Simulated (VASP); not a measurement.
## A VASP 6.6.1 single-point calculation on LuN

INCAR

```
EDIFF = 1E-7
NELM = 120
ISMEAR = -1
PREC = Accurate
LWAVE = .FALSE.
LREAL = .FALSE.
SIGMA = 0.02
METAGGA = RTPSS
ISIF = 2
LCHARG = .FALSE.
IBRION = -1
LASPH = .TRUE.
NBANDS = 14
NSW = 0
ENCUT = 520
```

KPOINTS

```
KPOINTS created by Atomic Simulation Environment
0
Gamma
10 10 10
0 0 0
```

POSCAR

```
Lu N
 1.0000000000000000
     0.0000000000000000    2.4610579916000002    2.3318877457000000
     2.4610579916000002    0.0000000000000000    2.3318877457000000
     2.4610579916000002    2.4610579916000002    0.0000000000000000
 Lu  N
   1   1
Cartesian
  0.0000000000000000  0.0000000000000000  0.0000000000000000
  2.4610579915999997  2.4610579915999997  2.3318877456999996
```

The recommended PBE PAW datasets give the neutral cell 14 valence electrons.

Command

```
mpirun -np 1 vasp_std
```

**Question.** How does this run end, and what does it give?

**Answer.** It converged. Results: gap between bands v and c on the k mesh 0.00 eV; least direct gap on the k mesh 0.79 eV; pressure -9.7 GPa. Band v is the last that the valence electrons fill when counted band by band, and c is the next.

OSZICAR

```
N       E                     dE             d eps       ncg     rms          rms(c)
DAV:   1     0.953804537857E+02    0.95380E+02   -0.70593E+03  3778   0.132E+03
DAV:   2     0.278497325359E+02   -0.67531E+02   -0.61624E+02  4630   0.435E+02
DAV:   3     0.238753390438E+02   -0.39744E+01   -0.39195E+01  4224   0.998E+01
DAV:   4     0.238358583117E+02   -0.39481E-01   -0.39403E-01  4250   0.590E+00
DAV:   5     0.238354807347E+02   -0.37758E-03   -0.37750E-03  3916   0.443E-01    0.295E+01
DAV:   6     0.183494030689E+02   -0.54861E+01   -0.73546E+00  4266   0.307E+01    0.186E+01
DAV:   7     0.182164440689E+02   -0.13296E+00   -0.56069E-01  4832   0.882E+00    0.939E+00
DAV:   8     0.181426010224E+02   -0.73843E-01   -0.66990E-01  4732   0.756E+00    0.303E+00
DAV:   9     0.182468397597E+02    0.10424E+00   -0.29703E-01  4692   0.546E+00    0.299E-01
DAV:  10     0.182348134482E+02   -0.12026E-01   -0.85389E-03  4158   0.915E-01    0.307E-01
DAV:  11     0.182347297598E+02   -0.83688E-04   -0.38863E-04  4824   0.209E-01    0.524E-02
DAV:  12     0.182347707899E+02    0.41030E-04   -0.11449E-04  4666   0.136E-01    0.218E-02
DAV:  13     0.182347641217E+02   -0.66682E-05   -0.33132E-06  4000   0.173E-02    0.341E-03
DAV:  14     0.182347639151E+02   -0.20654E-06   -0.83658E-08  2876   0.539E-03    0.327E-03
DAV:  15     0.182347638551E+02   -0.60020E-07   -0.25696E-08  1578   0.303E-03
   1 F= 0.18234764E+02 E0= 0.18234792E+02  d E =-.555852E-04
```

Standard output (part)

```
POSCAR found type information on POSCAR LuN
 POSCAR found :  2 types and       2 ions
 LDA part: xc-table for (None), standard interpolation
 POSCAR, INCAR and KPOINTS ok, starting setup
 WAVECAR not read
 entering main loop
```

On sound settings PBE gives a gap of 0.08 eV on its mesh and a pressure of -7.2 GPa for the intended cell.

The VASP run behind this (2 atoms in its input) took 3 min of wall time on one MPI rank of Intel Xeon Platinum 8488C. The host was shared with other jobs, which can slow a run.
